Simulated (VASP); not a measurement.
# RbCl (Fm-3m): thermal expansion, part 2 of 2

Wanted: volume, bulk modulus and heat capacity of RbCl against temperature. The start is a cell from a database of measured crystal structures.

VASP 6.6.1; PBEsol; plane waves and PAW (Rb_sv, Cl).

So far. Step 10 (Static energy at fixed volume, volume scale 0.98): Little changed from the start: no atom moved by 0.005 Å and no cell edge by 0.1 %.

The database entry behind the starting cell differs from later determinations by our own check (about 0.5 % short), so it need not match the best structure at ambient conditions.

## (11) Force constants in the supercell, volume scale 0.98

System of this step: RbCl. The cell holds 54 atoms: 27 Rb and 27 Cl. Its edges and angles: a = 13.797 Å, b = 13.797 Å, c = 13.797 Å, α = 60.0°, β = 60.0°, γ = 60.0°. It derives from RbCl, repeated 3×3×3.

The input, INCAR:

```
SYSTEM = RbCl
PREC = Accurate
ENCUT = 400
EDIFF = 1E-07
NELM = 100
ISMEAR = 0
SIGMA = 0.05
LREAL = .FALSE.
ALGO = Normal
GGA = PS
NBANDS = 264
LWAVE = .FALSE.
LCHARG = .FALSE.
KPAR = 4
IBRION = 6
NSW = 1
NFREE = 2
POTIM = 0.015
ISIF = 0
ADDGRID = .TRUE.
```

The input, POSCAR:

```
RbCl
1.0
    0.0000000000      9.7560785508      9.7560785508
    9.7560785508      0.0000000000      9.7560785508
    9.7560785508      9.7560785508      0.0000000000
Rb Cl
27 27
Direct
    0.0000000000      0.0000000000      0.0000000000
    0.0000000000      0.0000000000      0.3333333333
    0.0000000000      0.0000000000      0.6666666667
    0.0000000000      0.3333333333      0.0000000000
    0.0000000000      0.3333333333      0.3333333333
    0.0000000000      0.3333333333      0.6666666667
    0.0000000000      0.6666666667      0.0000000000
    0.0000000000      0.6666666667      0.3333333333
    0.0000000000      0.6666666667      0.6666666667
    0.3333333333      0.0000000000      0.0000000000
    0.3333333333      0.0000000000      0.3333333333
    0.3333333333      0.0000000000      0.6666666667
    0.3333333333      0.3333333333      0.0000000000
    0.3333333333      0.3333333333      0.3333333333
    0.3333333333      0.3333333333      0.6666666667
    0.3333333333      0.6666666667      0.0000000000
    0.3333333333      0.6666666667      0.3333333333
    0.3333333333      0.6666666667      0.6666666667
    0.6666666667      0.0000000000      0.0000000000
    0.6666666667      0.0000000000      0.3333333333
    0.6666666667      0.0000000000      0.6666666667
    0.6666666667      0.3333333333      0.0000000000
    0.6666666667      0.3333333333      0.3333333333
    0.6666666667      0.3333333333      0.6666666667
    0.6666666667      0.6666666667      0.0000000000
    0.6666666667      0.6666666667      0.3333333333
    0.6666666667      0.6666666667      0.6666666667
    0.1666666667      0.1666666667      0.1666666667
    0.1666666667      0.1666666667      0.5000000000
    0.1666666667      0.1666666667      0.8333333333
    0.1666666667      0.5000000000      0.1666666667
    0.1666666667      0.5000000000      0.5000000000
    0.1666666667      0.5000000000      0.8333333333
    0.1666666667      0.8333333333      0.1666666667
    0.1666666667      0.8333333333      0.5000000000
    0.1666666667      0.8333333333      0.8333333333
    0.5000000000      0.1666666667      0.1666666667
    0.5000000000      0.1666666667      0.5000000000
    0.5000000000      0.1666666667      0.8333333333
    0.5000000000      0.5000000000      0.1666666667
    0.5000000000      0.5000000000      0.5000000000
    0.5000000000      0.5000000000      0.8333333333
    0.5000000000      0.8333333333      0.1666666667
    0.5000000000      0.8333333333      0.5000000000
    0.5000000000      0.8333333333      0.8333333333
    0.8333333333      0.1666666667      0.1666666667
    0.8333333333      0.1666666667      0.5000000000
    0.8333333333      0.1666666667      0.8333333333
    0.8333333333      0.5000000000      0.1666666667
    0.8333333333      0.5000000000      0.5000000000
    0.8333333333      0.5000000000      0.8333333333
    0.8333333333      0.8333333333      0.1666666667
    0.8333333333      0.8333333333      0.5000000000
    0.8333333333      0.8333333333      0.8333333333
```

The input, KPOINTS:

```
Automatic mesh
0
Gamma
2 2 2
0 0 0
```

Potentials, in the order of the species: Rb_sv and Cl (PBE family, release 64).

On the command line:

```console
> mpirun -np 12 vasp_std
```

The job ended after 21 min (12 MPI ranks of Intel Xeon 6975P-C (Granite Rapids), shared host; peak memory 19 GiB; 4.2 h of CPU time).

The vibrational free energy by temperature:

| temperature (K) | vibrational free energy (meV/atom) |
| --- | --- |
| 0 | 17.5 |
| 40 | 16.6 |
| 80 | 11.7 |
| 120 | 2.77 |
| 160 | -9.27 |
| 200 | -23.7 |
| 240 | -40.2 |
| 280 | -58.4 |
| 320 | -77.9 |
| 360 | -98.8 |
| 400 | -121 |
| 440 | -144 |
| 480 | -168 |
| 520 | -193 |

## (12) Static energy at fixed volume, volume scale 1.06

System of this step: RbCl. Symmetry: Fm-3m, No. 225, cubic system. Conventional cell: a = 6.676 Å, b = 6.676 Å, c = 6.676 Å, α = 90.00°, β = 90.00°, γ = 90.00°. Rb has 6 Cl at 3.34 Å nearest. Nearest to Cl lie 6 Rb at 3.34 Å. Farther neighbours and most contacts between anions are not listed.

The input, INCAR:

```
SYSTEM = RbCl
PREC = Accurate
ENCUT = 400
EDIFF = 1E-08
NELM = 100
ISMEAR = 0
SIGMA = 0.05
LREAL = .FALSE.
ALGO = Normal
GGA = PS
NBANDS = 14
LORBIT = 11
LWAVE = .FALSE.
LCHARG = .FALSE.
KPAR = 12
IBRION = 2
NSW = 30
ISIF = 4
EDIFFG = -0.002
```

The input, POSCAR:

```
RbCl
1.0
    0.0000000000      3.3382123806      3.3382123806
    3.3382123806      0.0000000000      3.3382123806
    3.3382123806      3.3382123806      0.0000000000
Rb Cl
1 1
Direct
    0.0000000000      0.0000000000      0.0000000000
    0.5000000000      0.5000000000      0.5000000000
```

The input, KPOINTS:

```
Automatic mesh
0
Gamma
9 9 9
0 0 0
```

On the command line:

```console
> mpirun -np 12 vasp_std
```

Run time: 3.8 s. Hardware: 12 MPI ranks; peak memory 2.3 GiB; 37 s of CPU time.

## (13) Force constants in the supercell, volume scale 1.06

System of this step: RbCl. The cell holds 54 atoms: 27 Rb and 27 Cl. Its edges and angles: a = 14.163 Å, b = 14.163 Å, c = 14.163 Å, α = 60.0°, β = 60.0°, γ = 60.0°. It derives from RbCl, repeated 3×3×3.

The input, INCAR:

```
SYSTEM = RbCl
PREC = Accurate
ENCUT = 400
EDIFF = 1E-07
NELM = 100
ISMEAR = 0
SIGMA = 0.05
LREAL = .FALSE.
ALGO = Normal
GGA = PS
NBANDS = 264
LWAVE = .FALSE.
LCHARG = .FALSE.
KPAR = 4
IBRION = 6
NSW = 1
NFREE = 2
POTIM = 0.015
ISIF = 0
ADDGRID = .TRUE.
```

The input, POSCAR:

```
RbCl
1.0
    0.0000000000     10.0146371418     10.0146371418
   10.0146371418      0.0000000000     10.0146371418
   10.0146371418     10.0146371418      0.0000000000
Rb Cl
27 27
Direct
    0.0000000000      0.0000000000      0.0000000000
    0.0000000000      0.0000000000      0.3333333333
    0.0000000000      0.0000000000      0.6666666667
    0.0000000000      0.3333333333      0.0000000000
    0.0000000000      0.3333333333      0.3333333333
    0.0000000000      0.3333333333      0.6666666667
    0.0000000000      0.6666666667      0.0000000000
    0.0000000000      0.6666666667      0.3333333333
    0.0000000000      0.6666666667      0.6666666667
    0.3333333333      0.0000000000      0.0000000000
    0.3333333333      0.0000000000      0.3333333333
    0.3333333333      0.0000000000      0.6666666667
    0.3333333333      0.3333333333      0.0000000000
    0.3333333333      0.3333333333      0.3333333333
    0.3333333333      0.3333333333      0.6666666667
    0.3333333333      0.6666666667      0.0000000000
    0.3333333333      0.6666666667      0.3333333333
    0.3333333333      0.6666666667      0.6666666667
    0.6666666667      0.0000000000      0.0000000000
    0.6666666667      0.0000000000      0.3333333333
    0.6666666667      0.0000000000      0.6666666667
    0.6666666667      0.3333333333      0.0000000000
    0.6666666667      0.3333333333      0.3333333333
    0.6666666667      0.3333333333      0.6666666667
    0.6666666667      0.6666666667      0.0000000000
    0.6666666667      0.6666666667      0.3333333333
    0.6666666667      0.6666666667      0.6666666667
    0.1666666667      0.1666666667      0.1666666667
    0.1666666667      0.1666666667      0.5000000000
    0.1666666667      0.1666666667      0.8333333333
    0.1666666667      0.5000000000      0.1666666667
    0.1666666667      0.5000000000      0.5000000000
    0.1666666667      0.5000000000      0.8333333333
    0.1666666667      0.8333333333      0.1666666667
    0.1666666667      0.8333333333      0.5000000000
    0.1666666667      0.8333333333      0.8333333333
    0.5000000000      0.1666666667      0.1666666667
    0.5000000000      0.1666666667      0.5000000000
    0.5000000000      0.1666666667      0.8333333333
    0.5000000000      0.5000000000      0.1666666667
    0.5000000000      0.5000000000      0.5000000000
    0.5000000000      0.5000000000      0.8333333333
    0.5000000000      0.8333333333      0.1666666667
    0.5000000000      0.8333333333      0.5000000000
    0.5000000000      0.8333333333      0.8333333333
    0.8333333333      0.1666666667      0.1666666667
    0.8333333333      0.1666666667      0.5000000000
    0.8333333333      0.1666666667      0.8333333333
    0.8333333333      0.5000000000      0.1666666667
    0.8333333333      0.5000000000      0.5000000000
    0.8333333333      0.5000000000      0.8333333333
    0.8333333333      0.8333333333      0.1666666667
    0.8333333333      0.8333333333      0.5000000000
    0.8333333333      0.8333333333      0.8333333333
```

The input, KPOINTS:

```
Automatic mesh
0
Gamma
2 2 2
0 0 0
```

On the command line:

```console
> mpirun -np 12 vasp_std
```

It took 23 min on 12 MPI ranks; peak memory 23 GiB; 4.6 h of CPU time.

Table of vibrational free energy by temperature:

```
temperature (K)  vibrational free energy (meV/atom)
              0                                15.0
             40                                14.0
             80                                8.18
            120                               -1.96
            160                               -15.3
            200                               -31.1
            240                               -48.9
            280                               -68.5
            320                               -89.4
            360                                -112
            400                                -135
            440                                -160
            480                                -185
            520                                -211
```

## (14) Static energy at fixed volume, volume scale 1.08

System of this step: RbCl. The structure is cubic, space group Fm-3m (No. 225). Conventional cell: a = 6.718 Å, b = 6.718 Å, c = 6.718 Å, α = 90.00°, β = 90.00°, γ = 90.00°. Nearest to Rb lie 6 Cl at 3.36 Å. Nearest to Cl lie 6 Rb at 3.36 Å. Farther neighbours and most contacts between anions are not listed.

The input, INCAR:

```
SYSTEM = RbCl
PREC = Accurate
ENCUT = 400
EDIFF = 1E-08
NELM = 100
ISMEAR = 0
SIGMA = 0.05
LREAL = .FALSE.
ALGO = Normal
GGA = PS
NBANDS = 14
LORBIT = 11
LWAVE = .FALSE.
LCHARG = .FALSE.
KPAR = 12
IBRION = 2
NSW = 30
ISIF = 4
EDIFFG = -0.002
```

The input, POSCAR:

```
RbCl
1.0
    0.0000000000      3.3590767497      3.3590767497
    3.3590767497      0.0000000000      3.3590767497
    3.3590767497      3.3590767497      0.0000000000
Rb Cl
1 1
Direct
    0.0000000000      0.0000000000      0.0000000000
    0.5000000000      0.5000000000      0.5000000000
```

The input, KPOINTS:

```
Automatic mesh
0
Gamma
9 9 9
0 0 0
```

On the command line:

```console
> mpirun -np 12 vasp_std
```

Wall time 3.2 s (12 MPI ranks); peak memory 2.4 GiB; 31 s of CPU time.

## (15) Side by side

Times are for 12 MPI ranks of Intel Xeon 6975P-C (Granite Rapids), shared host. Results by setting:

```
no.  volume scale  energy at zero smearing (eV)  pressure (GPa)   time  memory (GiB)
  1          0.98                        -6.894          0.3410  3.6 s           2.1
  2             1                        -6.896        -0.01053    4 s           2.1
  3          1.02                        -6.894         -0.3217  3.4 s           2.1
  4          1.04                        -6.890         -0.5971  3.4 s           2.3
  5          1.06                        -6.884         -0.8401  3.8 s           2.3
  6          1.08                        -6.876          -1.055  3.2 s           2.4
```

## (16) Force constants in the supercell, volume scale 1.08

System of this step: RbCl. The cell holds 54 atoms: 27 Rb and 27 Cl. Cell: a = 14.251 Å, b = 14.251 Å, c = 14.251 Å, α = 60.0°, β = 60.0°, γ = 60.0°. It derives from RbCl, repeated 3×3×3.

The input, INCAR:

```
SYSTEM = RbCl
PREC = Accurate
ENCUT = 400
EDIFF = 1E-07
NELM = 100
ISMEAR = 0
SIGMA = 0.05
LREAL = .FALSE.
ALGO = Normal
GGA = PS
NBANDS = 264
LWAVE = .FALSE.
LCHARG = .FALSE.
KPAR = 4
IBRION = 6
NSW = 1
NFREE = 2
POTIM = 0.015
ISIF = 0
ADDGRID = .TRUE.
```

The input, POSCAR:

```
RbCl
1.0
    0.0000000000     10.0772302491     10.0772302491
   10.0772302491      0.0000000000     10.0772302491
   10.0772302491     10.0772302491      0.0000000000
Rb Cl
27 27
Direct
    0.0000000000      0.0000000000      0.0000000000
    0.0000000000      0.0000000000      0.3333333333
    0.0000000000      0.0000000000      0.6666666667
    0.0000000000      0.3333333333      0.0000000000
    0.0000000000      0.3333333333      0.3333333333
    0.0000000000      0.3333333333      0.6666666667
    0.0000000000      0.6666666667      0.0000000000
    0.0000000000      0.6666666667      0.3333333333
    0.0000000000      0.6666666667      0.6666666667
    0.3333333333      0.0000000000      0.0000000000
    0.3333333333      0.0000000000      0.3333333333
    0.3333333333      0.0000000000      0.6666666667
    0.3333333333      0.3333333333      0.0000000000
    0.3333333333      0.3333333333      0.3333333333
    0.3333333333      0.3333333333      0.6666666667
    0.3333333333      0.6666666667      0.0000000000
    0.3333333333      0.6666666667      0.3333333333
    0.3333333333      0.6666666667      0.6666666667
    0.6666666667      0.0000000000      0.0000000000
    0.6666666667      0.0000000000      0.3333333333
    0.6666666667      0.0000000000      0.6666666667
    0.6666666667      0.3333333333      0.0000000000
    0.6666666667      0.3333333333      0.3333333333
    0.6666666667      0.3333333333      0.6666666667
    0.6666666667      0.6666666667      0.0000000000
    0.6666666667      0.6666666667      0.3333333333
    0.6666666667      0.6666666667      0.6666666667
    0.1666666667      0.1666666667      0.1666666667
    0.1666666667      0.1666666667      0.5000000000
    0.1666666667      0.1666666667      0.8333333333
    0.1666666667      0.5000000000      0.1666666667
    0.1666666667      0.5000000000      0.5000000000
    0.1666666667      0.5000000000      0.8333333333
    0.1666666667      0.8333333333      0.1666666667
    0.1666666667      0.8333333333      0.5000000000
    0.1666666667      0.8333333333      0.8333333333
    0.5000000000      0.1666666667      0.1666666667
    0.5000000000      0.1666666667      0.5000000000
    0.5000000000      0.1666666667      0.8333333333
    0.5000000000      0.5000000000      0.1666666667
    0.5000000000      0.5000000000      0.5000000000
    0.5000000000      0.5000000000      0.8333333333
    0.5000000000      0.8333333333      0.1666666667
    0.5000000000      0.8333333333      0.5000000000
    0.5000000000      0.8333333333      0.8333333333
    0.8333333333      0.1666666667      0.1666666667
    0.8333333333      0.1666666667      0.5000000000
    0.8333333333      0.1666666667      0.8333333333
    0.8333333333      0.5000000000      0.1666666667
    0.8333333333      0.5000000000      0.5000000000
    0.8333333333      0.5000000000      0.8333333333
    0.8333333333      0.8333333333      0.1666666667
    0.8333333333      0.8333333333      0.5000000000
    0.8333333333      0.8333333333      0.8333333333
```

The input, KPOINTS:

```
Automatic mesh
0
Gamma
2 2 2
0 0 0
```

On the command line:

```console
> mpirun -np 12 vasp_std
```

Wall time 23 min (12 MPI ranks); peak memory 23 GiB; 4.6 h of CPU time.

Vibrational free energy against temperature:

```
temperature (K)  vibrational free energy (meV/atom)
              0                                14.5
             40                                13.4
             80                                7.37
            120                               -3.05
            160                               -16.7
            200                               -32.8
            240                               -51.0
            280                               -70.8
            320                               -92.2
            360                                -115
            400                                -138
            440                                -163
            480                                -189
            520                                -215
```

## (17) Side by side

Times are for 12 MPI ranks of Intel Xeon 6975P-C (Granite Rapids), shared host. Results by setting:

```csv
no.,volume scale,free energy 300 (meV/atom),zero point energy (meV/atom),highest frequency (cm⁻¹),time,memory (GiB)
1,0.98,-67.98,17.47,155.8,21 min,19
2,1,-70.66,16.83,152.1,28 min,22
3,1.02,-73.32,16.21,148.2,22 min,22
4,1.04,-76.16,15.59,144.7,23 min,22
5,1.06,-78.78,15.04,141.6,23 min,23
6,1.08,-81.33,14.52,138.7,23 min,23
```

The runs together. Table of vibrational free energy by temperature; values in meV/atom:

```csv
temperature (K),0.98,1,1.02,1.04,1.06,1.08
0,17.5,16.8,16.2,15.6,15.0,14.5
40,16.6,15.9,15.3,14.6,14.0,13.4
80,11.7,10.8,9.93,9.01,8.18,7.37
120,2.77,1.59,0.416,-0.823,-1.96,-3.05
160,-9.27,-10.8,-12.3,-13.8,-15.3,-16.7
200,-23.7,-25.6,-27.4,-29.3,-31.1,-32.8
240,-40.2,-42.4,-44.5,-46.8,-48.9,-51.0
280,-58.4,-60.9,-63.3,-66.0,-68.5,-70.8
320,-77.9,-80.8,-83.6,-86.7,-89.4,-92.2
360,-98.8,-102,-105,-109,-112,-115
400,-121,-124,-128,-132,-135,-138
440,-144,-148,-152,-156,-160,-163
480,-168,-172,-176,-181,-185,-189
520,-193,-197,-202,-207,-211,-215
```

## (18) Thermal expansion

This step: quasi-harmonic approximation, PBEsol, no electronic free energy; plane waves and PAW (VASP 6.6.1).

At each temperature the sum of static and vibrational free energy is fitted against volume; its minimum is the volume at that temperature.

No new run; the numbers come from the runs before.

Numbers from this step:

* volume expansion 300: 144.4 1e-6/K
* volume 300: 36.61 Å³/atom
* bulk modulus 300: 13.58 GPa
* heat capacity p 300: 26.45 J/K/mol of atoms
* static volume: 35.13 Å³/atom

Volume against temperature:

```csv
temperature (K),volume (Å³/atom)
0,35.4
20,35.4
40,35.5
60,35.5
80,35.6
100,35.7
120,35.7
140,35.8
160,35.9
180,36.0
200,36.1
220,36.2
240,36.3
260,36.4
280,36.5
300,36.6
320,36.7
340,36.8
360,36.9
```

Table of volume expansion coefficient by temperature:

```csv
temperature (K),volume expansion coefficient (1e-6/K)
40,53.2
60,80.2
80,98.4
100,110
120,117
140,122
160,126
180,130
200,133
220,135
240,138
260,140
280,142
300,144
320,147
340,149
360,150
```

Table of isothermal bulk modulus by temperature:

```csv
temperature (K),isothermal bulk modulus (GPa)
0,16.1
20,16.1
40,16.0
60,15.8
80,15.7
100,15.5
120,15.3
140,15.1
160,14.9
180,14.7
200,14.5
220,14.3
240,14.2
260,14.0
280,13.8
300,13.6
320,13.4
340,13.2
360,13.0
```

The heat capacity by temperature; values in J/K/mol of atoms:

```
temperature (K)    Cp    Cv
              0     0     0
             20  3.89  3.89
             40  12.0  11.9
             60  17.3  17.2
             80  20.3  20.0
            100  22.0  21.6
            120  23.1  22.6
            140  23.9  23.2
            160  24.4  23.6
            180  24.8  23.9
            200  25.2  24.1
            220  25.5  24.2
            240  25.8  24.4
            260  26.0  24.4
            280  26.2  24.5
            300  26.4  24.6
            320  26.7  24.6
            340  26.9  24.7
            360  27.0  24.7
```

## (19) Outcome

```yaml
volume_expansion_at_300_k: 144 1e-6/K
volume_at_300_k: 36.6 Å³/atom
bulk_modulus_at_300_k: 13.6 GPa
heat_capacity_at_constant_pressure_300_k: 26.4 J/K/mol of atoms
```

**Reading.** The volume grows by 144 millionths per kelvin at 300 K, and lies 4.2 % above the static minimum there. The vibrational free energies scatter by 0.06 meV/atom about their fit near 300 K. A fit linear in ln V would give 140 millionths per kelvin and 13.9 GPa at 300 K, which shows how far the choice of fit matters. Phonon-phonon terms beyond the change with volume and the long-range dipole term are left out, and the supercell is small, so the curves are least sure at high temperature.

[Lines on the potential files, build, host, timing and source positions are cut from VASP's logs without a mark.]

[Logs are printed without paths, hosts, clocks, repeated set-up lines and the standing remarks that a program may print on its own settings, such as how far it seeks lower states.]

[Hosts, paths, dates, database ids (printed as entryN), source tags and the programs' standing remarks are cut or masked in the printed files.]

[In band tables of VASP the shares of atoms and orbitals are scaled to a sum of 1 inside the atoms' spheres.]
